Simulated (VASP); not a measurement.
## LuSb2: band structure with PBE

LuSb2:

```xyz
3
Lattice="1.6429 -3.1550 0.0000 1.6429 3.1550 0.0000 0.0000 0.0000 8.6288" Properties=species:S:1:pos:R:3 pbc="T T T"
Lu    0.0000    0.0000    0.0000
Sb    0.8214    1.5775    2.4900
Sb    0.8214   -1.5775    6.1387
```

The cell comes from a database or a generator and needn't be the stable form of this composition.

```json
{"Program": "VASP 6.6.1", "Task": "band structure", "Functional": "PBE", "Potentials or basis": "VASP PAW PBE potentials, release 64 (Lu, Sb)", "Cutoff": "600 eV", "k mesh": "9 × 9 × 3", "Occupations": "fermi-dirac, width 0.05 eV", "Spin": "no spin polarisation", "Further INCAR settings": "ALGO = Fast; EDIFF = 1e-07; NBANDS = 24"}
```

The band gap along the path is none (metal or under the smearing width).

Levels at the corners of the path, in eV from the Fermi level:
```
point  band 16  band 17  band 18  band 19  band 20  band 21
    Γ    -0.89     1.68     2.29     3.06     3.15     4.82
    X    -2.76    -2.08    -1.13    -0.50     1.84     2.10
    X    -2.76    -2.08    -1.13    -0.50     1.84     2.10
    S    -1.71    -0.84     0.34     0.70     1.75     2.27
    S    -1.71    -0.84     0.34     0.70     1.75     2.27
    R    -1.32    -1.09     0.58     0.71     1.76     2.02
    R    -1.32    -1.09     0.58     0.71     1.76     2.02
    A    -2.51    -2.44    -0.90    -0.58     1.45     1.80
    A    -2.51    -2.44    -0.90    -0.58     1.45     1.80
    Z     0.40     1.69     2.21     3.12     3.21     4.58
    Z     0.40     1.69     2.21     3.12     3.21     4.58
    Γ    -0.89     1.68     2.29     3.06     3.15     4.82
    Γ    -0.89     1.68     2.29     3.06     3.15     4.82
    Y    -1.90    -1.01    -0.93     1.83     3.31     3.49
    Y    -1.90    -1.01    -0.93     1.83     3.31     3.49
   X1    -2.76    -2.08    -1.13    -0.50     1.84     2.10
   X1    -2.76    -2.08    -1.13    -0.50     1.84     2.10
   A1    -2.51    -2.44    -0.90    -0.58     1.45     1.80
   A1    -2.51    -2.44    -0.90    -0.58     1.45     1.80
    T    -2.26    -0.87    -0.57     2.69     2.97     3.55
    T    -2.26    -0.87    -0.57     2.69     2.97     3.55
    Y    -1.90    -1.01    -0.93     1.83     3.31     3.49
    Z     0.40     1.69     2.21     3.12     3.21     4.58
    T    -2.26    -0.87    -0.57     2.69     2.97     3.55
```

Wall time 8.7 min on 1 thread of Intel(R) Xeon(R) 6975P-C (Granite Rapids), with other jobs on the host, peak memory 0.59 GiB.

Caveat: the log is that of the step along the path at fixed density, whose energy, stress, charges and moments have no meaning; spin-orbit coupling is left out, which moves the levels of the heavy elements.
